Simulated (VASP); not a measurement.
# The (0 0 1) face of CuRhO2: relaxation and electronic structure, part 3 of 4

How does the (0 0 1) face of CuRhO2 behave as a surface? The start is a cell from a database of measured crystal structures.

VASP 6.6.1, plane waves and PAW; the level of theory is named at each step.

So far. Step 2 (The bulk reference): Energy at zero smearing: -25.41675 eV. Step 3 (Surface relaxation): The run ended after 9 ionic steps, 0.053 eV below its first step, once the forces on the free atoms met EDIFFG = -0.03.

The database entry behind the starting cell differs from later determinations by our own check (c about 0.4 % long), so it need not match the best structure at ambient conditions.

## 4. Vacuum level and density of states

Level of this step: PBEsol, no spin polarisation; plane waves and PAW (O, Rh, Cu) (VASP).

A static run writes the electrostatic potential without exchange and correlation (LVHAR), which is flat in the vacuum and gives the level to count from. The dipole correction cancels the field that unlike faces would set up across the vacuum.

INCAR

```
SYSTEM = CuRhO2
PREC = Normal
ENCUT = 400
EDIFF = 1E-06
NELM = 120
ISMEAR = 0
SIGMA = 0.05
LREAL = .FALSE.
ALGO = Fast
GGA = PS
NBANDS = 52
LORBIT = 11
LWAVE = .TRUE.
LCHARG = .TRUE.
IDIPOL = 3
LDIPOL = .TRUE.
DIPOL = 0.5 0.5 0.49
LVHAR = .TRUE.
LVACPOTAV = .TRUE.
LELF = .TRUE.
NEDOS = 1500
```

POSCAR

```
CuRhO2
1.0
    3.0750008155      0.0000000000      0.0000000000
   -1.5375004078      2.6630288230      0.0000000000
    0.0000000000      0.0000000000     24.5380238900
O Rh Cu
4 2 2
Direct
    0.0000000000      0.0000000000      0.3056480800
    0.6666666700      0.3333333300      0.3835287600
    0.6666666700      0.3333333300      0.5358099505
    0.3333333300      0.6666666700      0.6173415012
    0.3333333300      0.6666666700      0.3445884200
    0.0000000000      0.0000000000      0.5770098693
    0.6666666700      0.3333333300      0.4611762500
    0.3333333300      0.6666666700      0.6947583307
```

KPOINTS

```
Automatic mesh
0
Gamma
10 10 1
0 0 0
```

Potentials, in the order of the species: O, Rh and Cu (PBE family, release 64).

The run is started by

```
$ mpirun -np 2 vasp_std
```

Log:

```text
[banner, memory and clock lines left out]
running    2 mpi-ranks, on    1 nodes
 distrk:  each k-point on    2 cores,    1 groups
 distr:  one band on    1 cores,    2 groups

 POSCAR found type information on POSCAR O RhCu
 POSCAR found :  3 types and       8 ions
 [... a notice as in an earlier step ...]

 LDA part: xc-table for (Slater+PW92), standard interpolation
 POSCAR, INCAR and KPOINTS ok, starting setup
 FFT: planning ... GRIDC
 FFT: planning ... GRID_SOFT
 FFT: planning ... GRID
 WAVECAR not read
 entering main loop
       N       E                     dE             d eps       ncg     rms          rms(c)
DAV:   1     0.621582417574E+03    0.62158E+03   -0.23167E+04  1460   0.104E+03
DAV:   2     0.437374808633E+02   -0.57784E+03   -0.50861E+03  1620   0.297E+02
DAV:   3    -0.521157594183E+02   -0.95853E+02   -0.89018E+02  1740   0.139E+02
DAV:   4    -0.580156911071E+02   -0.58999E+01   -0.58296E+01  1936   0.401E+01
DAV:   5    -0.581855541227E+02   -0.16986E+00   -0.16953E+00  1848   0.634E+00    0.410E+01
RMM:   6    -0.638708580020E+02   -0.56853E+01   -0.60221E+01  1902   0.586E+01    0.352E+01
RMM:   7    -0.224763655580E+03   -0.16089E+03   -0.71599E+01  2212   0.349E+01    0.112E+02
RMM:   8    -0.873395979081E+02    0.13742E+03   -0.89011E+00  1988   0.211E+01    0.686E+01
RMM:   9    -0.808711265527E+02    0.64685E+01   -0.27939E+00  1943   0.931E+00    0.608E+01
RMM:  10    -0.133437020137E+03   -0.52566E+02   -0.11438E+01  2043   0.856E+00    0.768E+01
RMM:  11    -0.701970257008E+02    0.63240E+02   -0.12841E+01  2323   0.127E+01    0.334E+01
RMM:  12    -0.535907877387E+02    0.16606E+02   -0.40171E+00  1995   0.983E+00    0.211E+01
RMM:  13    -0.506035614165E+02    0.29872E+01   -0.21445E+00  1976   0.847E+00    0.157E+01
RMM:  14    -0.500596799071E+02    0.54388E+00   -0.44932E-01  1962   0.308E+00    0.131E+01
RMM:  15    -0.496682127989E+02    0.39147E+00   -0.36759E-01  1940   0.314E+00    0.905E+00
RMM:  16    -0.495915865498E+02    0.76626E-01   -0.74844E-02  1877   0.169E+00    0.979E+00
RMM:  17    -0.494394352785E+02    0.15215E+00   -0.22294E-01  2038   0.270E+00    0.843E+00
RMM:  18    -0.493485265456E+02    0.90909E-01   -0.16870E-01  2073   0.198E+00    0.396E+00
RMM:  19    -0.492855760183E+02    0.62951E-01   -0.23221E-02  2121   0.754E-01    0.346E+00
RMM:  20    -0.492112624048E+02    0.74314E-01   -0.78775E-03  1991   0.384E-01    0.255E+00
RMM:  21    -0.492104456621E+02    0.81674E-03   -0.18555E-03  2085   0.201E-01    0.246E+00
RMM:  22    -0.491908414748E+02    0.19604E-01   -0.17239E-03  1955   0.200E-01    0.220E+00
RMM:  23    -0.491854551450E+02    0.53863E-02   -0.16134E-02  2429   0.641E-01    0.182E+00
RMM:  24    -0.491790800954E+02    0.63750E-02   -0.56417E-04  2089   0.129E-01    0.166E+00
RMM:  25    -0.491788855770E+02    0.19452E-03   -0.15764E-04  2044   0.636E-02    0.168E+00
RMM:  26    -0.491762285484E+02    0.26570E-02   -0.23659E-04  2034   0.836E-02    0.163E+00
RMM:  27    -0.491610293730E+02    0.15199E-01   -0.45632E-03  2644   0.305E-01    0.599E-01
RMM:  28    -0.491621427590E+02   -0.11134E-02   -0.12218E-04  2033   0.687E-02    0.621E-01
RMM:  29    -0.491618755487E+02    0.26721E-03   -0.54339E-05  1937   0.473E-02    0.587E-01
RMM:  30    -0.491599807935E+02    0.18948E-02   -0.92469E-04  2483   0.135E-01    0.402E-01
RMM:  31    -0.491586455505E+02    0.13352E-02   -0.66697E-04  2459   0.967E-02    0.456E-01
RMM:  32    -0.491580835243E+02    0.56203E-03   -0.40445E-04  2334   0.725E-02    0.503E-01
RMM:  33    -0.491575548728E+02    0.52865E-03   -0.11695E-04  2098   0.446E-02    0.516E-01
RMM:  34    -0.491541566989E+02    0.33982E-02   -0.10930E-03  2564   0.134E-01    0.181E-01
RMM:  35    -0.491542075763E+02   -0.50877E-04   -0.38725E-05  1992   0.345E-02    0.121E-01
RMM:  36    -0.491542062698E+02    0.13066E-05   -0.73792E-05  2135   0.379E-02    0.668E-02
RMM:  37    -0.491541939133E+02    0.12356E-04   -0.56487E-05  2086   0.425E-02    0.500E-02
RMM:  38    -0.491541968600E+02   -0.29467E-05   -0.19345E-05  1907   0.323E-02    0.464E-02
RMM:  39    -0.491541807947E+02    0.16065E-04   -0.14064E-05  1861   0.174E-02    0.353E-02
RMM:  40    -0.491541848728E+02   -0.40782E-05   -0.63333E-06  1731   0.123E-02    0.327E-02
RMM:  41    -0.491541807238E+02    0.41490E-05   -0.15360E-06  1340   0.789E-03    0.185E-02
RMM:  42    -0.491541809314E+02   -0.20759E-06   -0.17019E-06  1401   0.637E-03
|                                                                             |
|           W    W    AA    RRRRR   N    N  II  N    N   GGGG   !!!           |
|           W    W   A  A   R    R  NN   N  II  NN   N  G    G  !!!           |
|           W    W  A    A  R    R  N N  N  II  N N  N  G       !!!           |
|           W WW W  AAAAAA  RRRRR   N  N N  II  N  N N  G  GGG   !            |
|           WW  WW  A    A  R   R   N   NN  II  N   NN  G    G                |
|           W    W  A    A  R    R  N    N  II  N    N   GGGG   !!!           |
|                                                                             |
|     Did not find any points to average over, which means that no vacuum     |
|     field-free region was found. Please increase the size of  your cell     |
|     in the dimension of the dipole correction to obtain accurate            |
|     workfunction values.                                                    |
|                                                                             |

   1 F= -.49154181E+02 E0= -.49149070E+02  d E =-.102227E-01
 writing wavefunctions
```

Run time: 2.8 min. Hardware: 2 MPI ranks of AMD EPYC 7R43, shared host; peak memory 0.3 GiB; 5.6 min of CPU time.

OUTCAR, selected parts (step 4):

```text
The static configuration has the point symmetry C_3v.

 Found     14 irreducible k-points:

   k-points           NKPTS =     14   k-points in BZ     NKDIM =     14   number of bands    NBANDS=     52

   NELECT =      64.0000    total number of electrons

 dipolmoment           0.000000      0.000000     -0.103374 electrons x Angstroem

 E-fermi :  -0.4331

 k-point     1 :       0.0000    0.0000    0.0000
  band No.  band energies     occupation
    ...
     28      -2.0915      2.00000
     29      -1.8131      2.00000
     30      -1.8130      2.00000
     31      -1.7720      2.00000
     32      -0.5502      1.99907
     33      -0.1965      0.00000
     34       1.6598      0.00000
     35       2.0503      0.00000
     36       2.0505      0.00000
     37       2.8983      0.00000
    ...

 k-point     2 :       0.1000   -0.0000    0.0000
  band No.  band energies     occupation
    ...
     28      -1.8204      2.00000
     29      -1.7286      2.00000
     30      -1.6618      2.00000
     31      -1.6251      2.00000
     32      -0.5047      1.95717
     33      -0.2031      0.00000
     34       1.5255      0.00000
     35       1.9521      0.00000
     36       1.9814      0.00000
     37       2.6113      0.00000
    ...

  Total       -5.3717292     -5.3717292     -4.9586958      0.0000000      0.0000000      0.0000000
  in kB      -42.8315711    -42.8315711    -39.5382428      0.0000000      0.0000000      0.0000000
  external PRESSURE =     -41.7337950 kB  Pullay stress =       0.0000000 kB

 POSITION                                       TOTAL-FORCE (eV/Angst)
 -----------------------------------------------------------------------------------
      0.00000      0.00000      7.50000         0.000000     -0.000000      1.028309
      1.53750      0.88768      9.41104        -0.000000      0.000000      1.376669
      1.53750      0.88768     13.14772         0.000000     -0.000000     -0.001438
     -0.00000      1.77535     15.14834         0.000000     -0.000000     -0.016442
     -0.00000      1.77535      8.45552         0.000000     -0.000000     -1.559219
      0.00000      0.00000     14.15868         0.000000     -0.000000     -0.026210
      1.53750      0.88768     11.31635         0.000000     -0.000000     -0.767252
     -0.00000      1.77535     17.04800        -0.000000     -0.000000     -0.034418
 -----------------------------------------------------------------------------------
    total drift:                                0.000027      0.000084      0.018505

  FREE ENERGIE OF THE ION-ELECTRON SYSTEM (eV)
  ---------------------------------------------------
  free  energy   TOTEN  =       -49.1541809314 eV

  energy  without entropy=      -49.1439582130  energy(sigma->0) =      -49.14906957

 vacuum level on the upper side and lower side of the slab         4.412         6.708

 total charge
# of ion       s       p       d       tot
------------------------------------------
    1        1.601   3.328   0.000   4.928
    2        1.576   3.441   0.000   5.017
    3        1.574   3.430   0.000   5.005
    4        1.582   3.407   0.000   4.989
    5        0.430   0.713   7.319   8.462
    6        0.408   0.656   7.381   8.445
    7        0.427   0.294   9.200   9.921
    8        0.362   0.173   9.241   9.777
--------------------------------------------------
tot          7.960  15.442  33.141  56.543

[... 6 parts as in an earlier step ...]

[... 6 further parts left out ...]
```

The DOS at the Fermi level is high for the number of transition-metal atoms. It is one value on this mesh and may be a narrow spike; if it stands, a magnetic instability is possible, which a run without spin can't show.

Numbers from this step:

| Quantity | Value |
| --- | --- |
| electronic cycles | 42 |
| Fermi energy | -0.4331 eV |
| DOS at the Fermi level | 9.091 states/eV/cell |
| dipole moment | 0, 0, -0.1034 e·Å |
| vacuum levels | 4.451, 6.725 eV |
| work functions of the upper and lower face | 4.884, 7.158 eV |

The density of states has structure finer than the step of the table below, so its rows give means over 0.5 eV, whole bins alone (the curve runs from -12.0 to 7.97 eV). Peaks (eV: height): total -2.25: 15.0, -1.85: 27.4, -1.37: 17.9, -0.81: 15.5; O p -6.88: 4.83, -6.64: 4.93, -6.13: 4.90, -4.93: 5.09; Rh d -1.04: 8.78, -0.81: 9.71, -0.59: 6.11, 2.11: 5.94; Cu d -2.44: 6.42, -2.25: 11.1, -1.85: 22.5, -1.37: 9.37.

Density of states against energy, zero at the Fermi level; means over each step; values in states/eV/cell:

| energy (eV) | total | O p | Rh d | Cu d |
| --- | --- | --- | --- | --- |
| -9.0 | 0 | 0 | 0 | 0 |
| -8.5 | 0.0129 | 0.00516 | 0.00258 | 5.8e-4 |
| -8.0 | 1.92 | 0.778 | 0.415 | 0.0927 |
| -7.5 | 3.84 | 1.59 | 0.941 | 0.165 |
| -7.0 | 7.35 | 3.15 | 2.11 | 0.233 |
| -6.5 | 6.79 | 3.01 | 2.11 | 0.261 |
| -6.0 | 6.30 | 2.95 | 1.54 | 0.194 |
| -5.5 | 2.76 | 1.37 | 0.474 | 0.0953 |
| -5.0 | 5.46 | 2.79 | 0.774 | 0.355 |
| -4.5 | 4.90 | 2.67 | 0.524 | 0.394 |
| -4.0 | 3.79 | 1.88 | 0.770 | 0.151 |
| -3.5 | 3.19 | 1.32 | 0.415 | 0.529 |
| -3.0 | 3.67 | 1.14 | 0.396 | 1.13 |
| -2.5 | 6.16 | 0.322 | 0.505 | 4.23 |
| -2.0 | 19.2 | 0.642 | 2.21 | 14.9 |
| -1.5 | 15.4 | 0.695 | 3.15 | 10.5 |
| -1.0 | 11.7 | 1.21 | 6.99 | 2.24 |
| -0.5 | 6.59 | 0.998 | 3.84 | 1.02 |
| 0.0 | 4.66 | 0.982 | 2.18 | 0.521 |
| 0.5 | 0.849 | 0.0858 | 0.245 | 0.0981 |
| 1.0 | 1.64 | 0.205 | 0.606 | 0.171 |
| 1.5 | 2.80 | 0.462 | 1.29 | 0.207 |
| 2.0 | 6.66 | 1.53 | 3.24 | 0.277 |
| 2.5 | 3.77 | 1.09 | 1.87 | 0.122 |
| 3.0 | 4.48 | 1.25 | 1.60 | 0.214 |
| 3.5 | 2.30 | 0.576 | 0.483 | 0.193 |
| 4.0 | 0.993 | 0.0705 | 0.0260 | 0.0670 |
| 4.5 | 0.530 | 0.0411 | 0.0117 | 0.0342 |
| 5.0 | 1.12 | 0.0515 | 0.0141 | 0.0530 |
| 5.5 | 1.61 | 0.101 | 0.0273 | 0.103 |
| 6.0 | 2.02 | 0.151 | 0.0350 | 0.117 |
| 6.5 | 1.69 | 0.128 | 0.0273 | 0.0788 |
| 7.0 | 2.14 | 0.0953 | 0.0187 | 0.0786 |
| 7.5 | 2.60 | 0.184 | 0.0361 | 0.0782 |

Zero at the Fermi level. The planar average of the electrostatic potential by height:

| height (Å) | planar average of the electrostatic potential (eV) |
| --- | --- |
| 0.0 | 7.08 |
| 0.5 | 7.17 |
| 1.0 | 7.16 |
| 1.5 | 7.16 |
| 2.0 | 7.16 |
| 2.5 | 7.16 |
| 3.0 | 7.16 |
| 3.5 | 7.15 |
| 4.0 | 7.15 |
| 4.5 | 7.14 |
| 5.0 | 7.13 |
| 5.5 | 7.11 |
| 6.0 | 7.02 |
| 6.5 | 6.50 |
| 7.0 | 2.56 |
| 7.5 | -6.53 |
| 8.0 | -13.2 |
| 8.5 | -16.4 |
| 9.0 | -12.8 |
| 9.5 | -6.01 |
| 10.0 | 1.78 |
| 10.5 | 0.614 |
| 11.0 | -7.08 |
| 11.5 | -8.36 |
| 12.0 | -1.46 |
| 12.5 | 1.94 |
| 13.0 | -5.06 |
| 13.5 | -11.2 |
| 14.0 | -16.1 |
| 14.5 | -14.4 |
| 15.0 | -9.13 |
| 15.5 | -2.04 |
| 16.0 | 2.48 |
| 16.5 | -3.51 |
| 17.0 | -8.86 |
| 17.5 | -5.11 |
| 18.0 | 2.13 |
| 18.5 | 4.00 |
| 19.0 | 4.61 |
| 19.5 | 4.80 |
| 20.0 | 4.86 |
| 20.5 | 4.88 |
| 21.0 | 4.88 |
| 21.5 | 4.88 |
| 22.0 | 4.88 |
| 22.5 | 4.88 |
| 23.0 | 4.88 |
| 23.5 | 4.88 |
| 24.0 | 5.15 |

Density of states in the PAW spheres, an atom over height of the layer and energy from the Fermi level.

Ten even steps from '_' (0.0 states/eV) to '@' (9.1 states/eV), each cell a mean:
```
________________
__..____________
__::____________
__==__..__--__..
__::__..__==__::
__..__--__..__%%
______@@__..__##
______==__..__::
______::________
..____..________
________________
..______________
..______________
________..__..__
________________
________________
____..__________
__....____....__
__....____..____
__....__....____
________________
________________
```
Columns: height of the layer (Å) from 7.5 to 17 (not evenly spaced); rows upwards: energy from the Fermi level (eV) from -7.9 to 0.5.

Force by atom:

| atom | x (eV/Å) | y (eV/Å) | z (eV/Å) | size |
| --- | --- | --- | --- | --- |
| O1 | 0.00 | 0.00 | 1.03 | 1.03 |
| O2 | 0.00 | 0.00 | 1.38 | 1.38 |
| O3 | 0.00 | 0.00 | 0.00 | 0.00 |
| O4 | 0.00 | 0.00 | -0.02 | 0.02 |
| Rh5 | 0.00 | 0.00 | -1.56 | 1.56 |
| Rh6 | 0.00 | 0.00 | -0.03 | 0.03 |
| Cu7 | 0.00 | 0.00 | -0.77 | 0.77 |
| Cu8 | 0.00 | 0.00 | -0.03 | 0.03 |

ELF in the ca plane at fractional y = 0.667, with atoms of O and Rh and Cu within 0.2 Å of it. It is the smooth field of the valence electrons, not physical close to the nuclei.

Values, 5 rows by 16 columns, each cell a mean:
```
0.00 0.00 0.00 0.00 0.00 0.06 0.23 0.48 0.17 0.43 0.19 0.20 0.24 0.39 0.27 0.12
0.00 0.00 0.00 0.00 0.00 0.04 0.14 0.31 0.19 0.30 0.15 0.19 0.17 0.28 0.24 0.32
0.00 0.00 0.00 0.00 0.00 0.01 0.03 0.18 0.06 0.19 0.09 0.14 0.06 0.07 0.43 0.74
0.00 0.00 0.00 0.00 0.00 0.02 0.03 0.20 0.02 0.20 0.08 0.13 0.04 0.04 0.48 0.70
0.00 0.00 0.00 0.00 0.00 0.01 0.13 0.23 0.17 0.20 0.11 0.17 0.12 0.17 0.28 0.54
```
Columns run along c (16.0 Å, from fractional 0.00 to 0.65 of the cell), rows up along a (3.1 Å). Atoms in or near the plane, at fractional coordinates: O at (0.62, 0.33), Rh at (0.34, 0.33).

Electrostatic potential energy in the ca plane at fractional y = 0.667, with atoms of O and Rh and Cu within 0.2 Å of it. With pseudopotentials it is smooth inside the atoms' cores, unlike the true potential.

Ten even steps from '0' (-51 eV) to '9' (7 eV), each cell a mean:
```
99999999999999988888999877899886557899999999
99999999999999988888999877889886557899999999
99999999999999986678999888899988778899987889
99999999999999851126899999999998887578853468
99999999999999720004899999999999872017620148
99999999999999720003899999999999871017520148
99999999999999841016899999999998886468742368
99999999999999986568999888899988778899887789
```
Columns run along c (16.0 Å, from fractional 0.10 to 0.75 of the cell; values clipped at the 3rd and 97th percentile), rows up along a (3.1 Å). Atoms in or near the plane, at fractional coordinates: O at (0.62, 0.33), Rh at (0.34, 0.33), Cu at (0.69, 0.33).

Valence density in the ca plane at fractional y = 0.667, with atoms of O and Rh and Cu within 0.2 Å of it. It is the smooth field of the valence electrons, not physical close to the nuclei.

Ten steps, logarithmic in the rise over the least value, from '0' (0 e/Å³) to '9' (13 e/Å³), each cell a mean:
```
00000000000012332223221222212333443210011110
00000000000012332223221233212333443210011110
00000000000001233333211122111223333221122210
00000000000001245553211111100111235553256631
00000000000001356764210011000001247874489952
00000000000001356764210000000001247874489962
00000000000001245653210111100111235653357631
00000000000001233432211122111222333321123211
```
Columns run along c (16.0 Å, from fractional 0.10 to 0.75 of the cell), rows up along a (3.1 Å). Atoms in or near the plane, at fractional coordinates: O at (0.62, 0.33), Rh at (0.34, 0.33), Cu at (0.69, 0.33).

The map of layer states is cut here 0.5 eV above the Fermi level, so it leaves out the states above that.

The vacuum level lies 4.88 eV above the Fermi level at the upper face; the two faces differ by 2.27 eV, the step that the slab's dipole of -0.103 e·Å makes.

VASP counts the dipole in electrons times Å, so a positive number points the physical dipole along −c.

The program found no field-free point at its default tolerance, and its printed vacuum level lies off the flat part of the planar average, by -0.04 eV at the upper face; the levels here are read from the flat part.

On this mesh the fine structure of the density of states is sampling noise, and high empty states may be cut by the number of bands.

(Continued in part 4 of 4.)

[Lines on the potential files, build, host, timing and source positions are cut from VASP's logs without a mark.]

[Logs are printed without paths, hosts, clocks, repeated set-up lines and the standing remarks that a program may print on its own settings, such as how far it seeks lower states.]

[Hosts, paths, dates, database ids (printed as entryN), source tags and the programs' standing remarks are cut or masked in the printed files.]

[In band tables of VASP the shares of atoms and orbitals are scaled to a sum of 1 inside the atoms' spheres.]

[Runs that stopped without an error message from VASP are left out.]
